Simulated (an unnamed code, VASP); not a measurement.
# Y2S3 (P2_1/m): VASP beside the unnamed code

Aim: how closely do two programs agree when they are given the same cell, functional and k mesh? The structure shown is the start of the unnamed-code relaxation below; VASP solves that cell, so the two are compared at the walk's first step.

Program: the unnamed code. Level of theory: plane waves, with VASP 6.6.1 beside it; LDA. Results are calculated unless marked as measured.

## 1. Set-up

The structure is monoclinic, space group P2_1/m (No. 11). The conventional cell has a = 10.205 Å, b = 4.034 Å, c = 17.631 Å, α = 90.00°, β = 98.66°, γ = 90.00°. Nearest to Y lie 7 S at 2.73 to 2.96 Å. Nearest to Y lie 7 S at 2.69 to 2.94 Å. Nearest to Y lie 6 S at 2.63 to 2.83 Å. Nearest to Y lie 6 S at 2.69 to 2.86 Å. Nearest to Y lie 6 S at 2.69 to 2.84 Å. Nearest to Y lie 7 S at 2.73 to 2.96 Å. Farther neighbours and most contacts between anions are not listed.

As a file:

```cif
data_structure
_symmetry_space_group_name_H-M 'P2_1/m'
_symmetry_Int_Tables_number 11
_cell_length_a 10.2052
_cell_length_b 4.0336
_cell_length_c 17.6309
_cell_angle_alpha 90.000
_cell_angle_beta 98.664
_cell_angle_gamma 90.000
_cell_volume 717.46
loop_
_atom_site_label
_atom_site_type_symbol
_atom_site_symmetry_multiplicity
_atom_site_Wyckoff_symbol
_atom_site_fract_x
_atom_site_fract_y
_atom_site_fract_z
_atom_site_occupancy
Y1 Y 2 e 0.18883 0.75000 0.02050 1
Y2 Y 2 e 0.12430 0.75000 0.43020 1
Y3 Y 2 e 0.82972 0.75000 0.78131 1
Y4 Y 2 e 0.18734 0.75000 0.72055 1
Y5 Y 2 e 0.48661 0.75000 0.39881 1
Y6 Y 2 e 0.54891 0.75000 0.11467 1
S1 S 2 e 0.05163 0.75000 0.57525 1
S2 S 2 e 0.26928 0.75000 0.87301 1
S3 S 2 e 0.61564 0.75000 0.96699 1
S4 S 2 e 0.63843 0.75000 0.28223 1
S5 S 2 e 0.00719 0.75000 0.26805 1
S6 S 2 e 0.71056 0.75000 0.63096 1
S7 S 2 e 0.95077 0.75000 0.92428 1
S8 S 2 e 0.31888 0.75000 0.18212 1
S9 S 2 e 0.36794 0.75000 0.53145 1
```

## 2. The unnamed code: relaxation, LDA

The unnamed code runs on its default PAW (the set named soft_2) files.

The two programs are compared at the cell with which this relaxation starts, whose forces are those of its first step.

File input.yaml:

```yaml
crystal:
  lattice:
    - [10.2051799, 0.0, 0.0]
    - [0.0, 4.0335515, 0.0]
    - [-2.6559302, 0.0, 17.4297404]
  atoms:
    - { symbol: "Y", position: [0.18882634, 0.75, 0.02049649] }
    - { symbol: "Y", position: [0.81117366, 0.25, 0.97950351] }
    - { symbol: "Y", position: [0.12430139, 0.75, 0.43019717] }
    - { symbol: "Y", position: [0.87569861, 0.25, 0.56980283] }
    - { symbol: "Y", position: [0.82972478, 0.75, 0.78131047] }
    - { symbol: "Y", position: [0.17027522, 0.25, 0.21868953] }
    - { symbol: "Y", position: [0.18734354, 0.75, 0.72054924] }
    - { symbol: "Y", position: [0.81265646, 0.25, 0.27945076] }
    - { symbol: "Y", position: [0.48661205, 0.75, 0.39880834] }
    - { symbol: "Y", position: [0.51338795, 0.25, 0.60119166] }
    - { symbol: "Y", position: [0.54890949, 0.75, 0.11467272] }
    - { symbol: "Y", position: [0.45109051, 0.25, 0.88532728] }
    - { symbol: S, position: [0.05162712, 0.75, 0.57525459] }
    - { symbol: S, position: [0.94837288, 0.25, 0.42474541] }
    - { symbol: S, position: [0.26927806, 0.75, 0.87300842] }
    - { symbol: S, position: [0.73072194, 0.25, 0.12699158] }
    - { symbol: S, position: [0.61563511, 0.75, 0.96699001] }
    - { symbol: S, position: [0.38436489, 0.25, 0.03300999] }
    - { symbol: S, position: [0.63843466, 0.75, 0.28222952] }
    - { symbol: S, position: [0.36156534, 0.25, 0.71777048] }
    - { symbol: S, position: [0.00718769, 0.75, 0.26804989] }
    - { symbol: S, position: [0.99281231, 0.25, 0.73195011] }
    - { symbol: S, position: [0.71056416, 0.75, 0.63096428] }
    - { symbol: S, position: [0.28943584, 0.25, 0.36903572] }
    - { symbol: S, position: [0.95077477, 0.75, 0.92427986] }
    - { symbol: S, position: [0.04922523, 0.25, 0.07572014] }
    - { symbol: S, position: [0.31888013, 0.75, 0.18211985] }
    - { symbol: S, position: [0.68111987, 0.25, 0.81788015] }
    - { symbol: S, position: [0.36794323, 0.75, 0.53144994] }
    - { symbol: S, position: [0.63205677, 0.25, 0.46855006] }
basis:
  ecutwfc: 420
  xc_grid: 2
hamiltonian:
  xc: lda
kpoints:
  mp_grid: { grid: [3, 7, 2] }
scf:
  occupations: { method: fermi_dirac, width: 0.01 }
  max_iter: 150
output:
  forces: true
  stress: true
relax:
  f_tol: 0.01
  max_steps: 60
  cell: {}
checkpoint:
  write: "../lda.run"
  compress: false
  write_wavefunctions: false
  write_every: 100000
```

Run with:

```console
dft run input.yaml --threads 4 --pin off --max-ram 5652MiB --backend cpu --events-out ev --progress --plain --runs-dir out
```

Numbers of over 12 decimals in the logs are rounded to 6 here.

What it wrote:

```text
Engine: dft, aarch64-unknown-linux-gnu
Pseudopotentials: kind: paw
Pseudopotential: Y, paw, valence charge 11, recommended cutoff 420 eV (normal), Y.paw
Pseudopotential: S, paw, valence charge 6, recommended cutoff 420 eV (normal), S.paw
Functional definition: SPW92
  exchange = slater_x
  correlation = pw_c
Crystal: 30 atoms, lattice volume = 717.462 Å³
Basis set: ecut = 420 eV, 14065 PW (Γ), exchange–correlation on 144×54×240 points (8 copies of the dense FFT grid, shifted against one another)
Bands: 150, of which v1, the nominal top of the filled ones, is band 120 counted from 1 (119 counted from 0)
Symmetry: 4 space group operations
Space group: P21/m (ITA 11), of the structure as read, at distance tolerance 9.0e-5 Å
k-points: 16 of 42
Non-local potential: Y, projectors of the file, l = 0: 3, l = 1: 2, l = 2: 2, l = 3: 1
Non-local potential: S, projectors of the file, l = 0: 2, l = 1: 2, l = 2: 2
PAW form: soft (Blöchl's): semilocal exchange-correlation on the pseudo side does not see the compensation charge
PAW frozen core: Y, regenerated for the run's functional, and the local potential with it (the file was generated under x = pbe(κ = 0.804, μ = 0.219515), c = pbe(β = 0.066725))
PAW frozen core: S, regenerated for the run's functional, and the local potential with it (the file was generated under x = pbe(κ = 0.804, μ = 0.219515), c = pbe(β = 0.066725))
PAW one-centre angular grid: Y, 590 points (default); XC on 64 Gauss nodes
PAW one-centre angular grid: S, 110 points (default); XC on 64 Gauss nodes
Initial density: superposition of atomic densities (neutral atoms: chi_scale 0, normalization atom), corrected by the library's trained network
Initial wavefunctions: pseudopotential atomic-orbital guess
Functional: x = slater, c = lda
SCF iter   1: F=—  HF=-60662.840326 eV  |F-HF|=—  |Δ(HF+E_count)|=         —  Δρ=6.26e-3  dr2=3.08e-1  ethr=1.77e-3  ⟨swp⟩=5.6  Hψ=8641  notcnv=0  defer=115
preconditioner: auto → Resta (q_TF=auto, 2.273 Å⁻¹)  ε∞=5.7  [insulator: Δε(μ)=1.285 eV  Ē_g=7.654 eV  σ=0.010 eV  W_gap=1.00  n_scr=148 (ndim 8)  ℏωp=16.6 eV  f_vac=0.020  D(μ)=0.00/eV (n_scr^D=0)  ε∞_Penn≈5.7]
SCF iter   2: F=—  HF=-60662.780848 eV  |F-HF|=—  |Δ(HF+E_count)|=   5.95e-2  Δρ=3.15e-3  dr2=5.38e-2  ethr=1.28e-4  ⟨swp⟩=2.0  Hψ=3692  notcnv=0  defer=390
SCF iter   3: F=—  HF=-60662.769046 eV  |F-HF|=—  |Δ(HF+E_count)|=   1.18e-2  Δρ=7.23e-4  dr2=3.78e-3  ethr=2.24e-5  ⟨swp⟩=2.1  Hψ=2789  notcnv=0  defer=390
SCF iter   4: F=—  HF=-60662.768621 eV  |F-HF|=—  |Δ(HF+E_count)|=   4.26e-4  Δρ=1.20e-4  dr2=1.82e-4  ethr=1.57e-6  ⟨swp⟩=2.4  Hψ=3104  notcnv=0  defer=390
SCF iter   5: F=—  HF=-60662.768641 eV  |F-HF|=—  |Δ(HF+E_count)|=   1.99e-5  Δρ=3.32e-5  dr2=1.75e-5  ethr=7.56e-8  ⟨swp⟩=2.0  Hψ=2799  notcnv=0  defer=390
SCF iter   6: F=—  HF=-60662.769164 eV  |F-HF|=—  |Δ(HF+E_count)|=   5.23e-4  Δρ=1.18e-5  dr2=2.24e-6  ethr=7.31e-9  ⟨swp⟩=2.0  Hψ=3213  notcnv=0  defer=390
SCF iter   7: F=—  HF=-60662.769164 eV  |F-HF|=—  |Δ(HF+E_count)|=   6.36e-8  Δρ=3.03e-6  dr2=1.02e-7  ethr=9.34e-10  ⟨swp⟩=2.0  Hψ=3162  notcnv=0  defer=390
SCF iter   8: F=-60662.769164 eV  HF=-60662.769164 eV  |F-HF|=4.53e-9  |Δ(HF+E_count)|=   3.56e-8  Δρ=8.14e-7  dr2=1.09e-8  ethr=4.17e-11  ⟨swp⟩=3.9  Hψ=6462  notcnv=0
SCF 1 converged in 8 iterations: F = -60662.769164 eV  dr2 = 1.09e-8
  greatest PAW one-centre occupation: 0.992 electrons in one spin orbital (limit 2), on the Y atom at site 5 (counted from 0), in its partial waves of l = 0
relax step   1: F+E_penalty+E_count = -60662.76916420 eV  Δ(F+E_penalty+E_count) = +0.000e0 eV  max|allowed force component| = 1.247e-1 eV/Å  Δτ_max = 0.0000 Å  P = -4.593 GPa  Ω = 717.462 Å³  (8 SCF iters, dr2 threshold 1.00e-7 eV, accepted)
[...]
relax step   6: F+E_penalty+E_count = -60663.42506723 eV  Δ(F+E_penalty+E_count) = -1.926e-4 eV  max|allowed force component| = 6.134e-3 eV/Å  Δτ_max = 0.0046 Å  P = -0.001 GPa  Ω = 672.966 Å³  energy of the carried Pulay correction = +1.561e-3 eV  (5 SCF iters, dr2 threshold 2.16e-8 eV, accepted)
[...]
relax step   7: F+E_penalty+E_count = -60663.42346806 eV  Δ(F+E_penalty+E_count) = +1.599e-3 eV  max|allowed force component| = 6.135e-3 eV/Å  Δτ_max = 0.0000 Å  P = +0.000 GPa  Ω = 672.966 Å³  stress off target by 8.16e-3 GPa  SCF on the basis re-selected at this cell (its energy is not comparable with the rows above)  (4 SCF iters)
basis re-selected at this cell: Δ(F+E_penalty+E_count) = +1.599e-3 eV, ΔP = +0.001 GPa vs the last step (what re-selecting the basis moved, of the pressure what is left beyond the Pulay correction that the steps carried, after the strain that the cell walked since its last selection, with what the two solves' SCF thresholds leave and, on support functions, any second-order correction that the steps lacked; it is no m [...]
SCF converged after 4 iterations
Free energy (F): -60663.423468 eV
Harris-Foulkes:  -60663.423468 eV  (|F-HF|=8.73e-11)
Internal energy: -60663.423468 eV  (E = F + TS)
E sigma→0 (E₀):  -60663.423468 eV
Fermi energy:    8.471103 eV
--- Per-component energies (eV) ---
  E_band       = -1339.193178
  E_kinetic    = 5633.550124
  E_local      = -9742.944804  (includes V_loc(G=0)·N_el)
  E_nonlocal   = 1171.032480
  E_hartree    = 3189.157306
  E_xc         = -3824.157995
  E_vxc        = -4001.873514  (∫ρ·V_xc dr)
  E_paw        = -42931.223886  (= ΣΔE_a)
  E_vpaw       = -777.272124  (= ΣTr[D̂ρ^β])
  E_aug_tail   = 0.000045  (compensation charges beyond the density's cutoff)
  E_ewald      = -14165.549323
  E_core_change = 6.712585  (= ΣΔE_core)
  E_smearing   = -0.000000  (= −TS)
  E_closure    = 0.000000  (closes the sum)
  Σ components = -60663.423468   (vs F -60663.423468, Δ=0.00e0)
--- Forces (eV/Å), atoms counted from 1 ---
  atom   1  Y     -0.00090276     0.00000000     0.00064614
  atom   2  Y      0.00090276    -0.00000000    -0.00064614
  atom   3  Y      0.00002582    -0.00000000     0.00079592
  atom   4  Y     -0.00002582     0.00000000    -0.00079592
  atom   5  Y      0.00020991     0.00000000     0.00089862
  atom   6  Y     -0.00020991    -0.00000000    -0.00089862
  atom   7  Y     -0.00231046    -0.00000000     0.00137012
  atom   8  Y      0.00231046     0.00000000    -0.00137012
  atom   9  Y     -0.00027837    -0.00000000    -0.00044800
  atom  10  Y      0.00027837     0.00000000     0.00044800
  atom  11  Y     -0.00039777    -0.00000000    -0.00194679
  atom  12  Y      0.00039777     0.00000000     0.00194679
  atom  13  S      0.00133094     0.00000000     0.00187775
  atom  14  S     -0.00133094    -0.00000000    -0.00187775
  atom  15  S     -0.00065401    -0.00000000     0.00093696
  atom  16  S      0.00065401     0.00000000    -0.00093696
  atom  17  S      0.00021680    -0.00000000     0.00066418
  atom  18  S     -0.00021680     0.00000000    -0.00066418
  atom  19  S     -0.00098446     0.00000000     0.00613510
  atom  20  S      0.00098446    -0.00000000    -0.00613510
  atom  21  S      0.00022369    -0.00000000     0.00093055
  atom  22  S     -0.00022369     0.00000000    -0.00093055
  atom  23  S      0.00133297     0.00000000     0.00031576
  atom  24  S     -0.00133297    -0.00000000    -0.00031576
  atom  25  S     -0.00011725    -0.00000000     0.00034384
  atom  26  S      0.00011725     0.00000000    -0.00034384
  atom  27  S     -0.00111075    -0.00000000    -0.00143566
  atom  28  S      0.00111075     0.00000000     0.00143566
  atom  29  S     -0.00164029     0.00000000     0.00176566
  atom  30  S      0.00164029    -0.00000000    -0.00176566
  max |Σ_I F_I| component: 2.17e-19 eV/Å
--- Stress (GPa, compression-positive) ---
        0.004414       0.000000      -0.004712
        0.000000      -0.006068      -0.000000
       -0.004712      -0.000000       0.002226
  P = ⅓ Tr σ = 0.0002 GPa (0.002 kbar)
--- Relaxed structure (6 steps of the walk, 5 accepted, 1 SCFs on fresh bases) ---
  F+E_penalty+E_count = -60663.42346806 eV   max|allowed force component| = 6.135e-3 eV/Å   (the final SCF, on the basis selected at the relaxed cell)
  cell:  # Å, volume = 672.9658 Å³
    - [10.010707, 0, 0.000756593]
    - [0, 3.945144, 0]
    - [-2.604026, 0, 17.039637]
  atoms:
    - { symbol: Y, position: [0.189605, 0.750000, 0.021674] }
    - { symbol: Y, position: [0.810395, 0.250000, 0.978326] }
    - { symbol: Y, position: [0.124586, 0.750000, 0.430344] }
    - { symbol: Y, position: [0.875414, 0.250000, 0.569656] }
    - { symbol: Y, position: [0.830831, 0.750000, 0.780344] }
    - { symbol: Y, position: [0.169169, 0.250000, 0.219656] }
    - { symbol: Y, position: [0.188237, 0.750000, 0.720541] }
    - { symbol: Y, position: [0.811763, 0.250000, 0.279459] }
    - { symbol: Y, position: [0.484124, 0.750000, 0.397382] }
    - { symbol: Y, position: [0.515876, 0.250000, 0.602618] }
    - { symbol: Y, position: [0.550001, 0.750000, 0.115203] }
    - { symbol: Y, position: [0.449999, 0.250000, 0.884797] }
    - { symbol: S, position: [0.053612, 0.750000, 0.575071] }
    - { symbol: S, position: [0.946388, 0.250000, 0.424929] }
    - { symbol: S, position: [0.265631, 0.750000, 0.874172] }
    - { symbol: S, position: [0.734369, 0.250000, 0.125828] }
    - { symbol: S, position: [0.614208, 0.750000, 0.965639] }
    - { symbol: S, position: [0.385792, 0.250000, 0.034361] }
    - { symbol: S, position: [0.635721, 0.750000, 0.280119] }
    - { symbol: S, position: [0.364279, 0.250000, 0.719881] }
    - { symbol: S, position: [0.00595646, 0.750000, 0.267955] }
    - { symbol: S, position: [0.994044, 0.250000, 0.732045] }
    - { symbol: S, position: [0.712476, 0.750000, 0.628887] }
    - { symbol: S, position: [0.287524, 0.250000, 0.371113] }
    - { symbol: S, position: [0.953009, 0.750000, 0.923757] }
    - { symbol: S, position: [0.046991, 0.250000, 0.076243] }
    - { symbol: S, position: [0.320999, 0.750000, 0.184025] }
    - { symbol: S, position: [0.679001, 0.250000, 0.815975] }
    - { symbol: S, position: [0.367509, 0.750000, 0.532838] }
    - { symbol: S, position: [0.632491, 0.250000, 0.467162] }
```

It took 3.5 min on 4 threads of Arm Neoverse V1, shared host; peak memory 3 GiB.

The column dr2 measures how far the density is from self-consistency, as an energy; F and HF (Harris–Foulkes) agree once it is small.

[end of part 1 of 2]

[Lines on the potential files, build, host, timing and source positions are cut from VASP's logs without a mark.]

[Logs are printed without paths, hosts, clocks, repeated set-up lines and the standing remarks that a program may print on its own settings, such as how far it seeks lower states.]

[Hosts, paths, dates, database ids (printed as entryN), source tags and the programs' standing remarks are cut or masked in the printed files.]

[VASP runs that did not converge can be left out without a line of their own.]
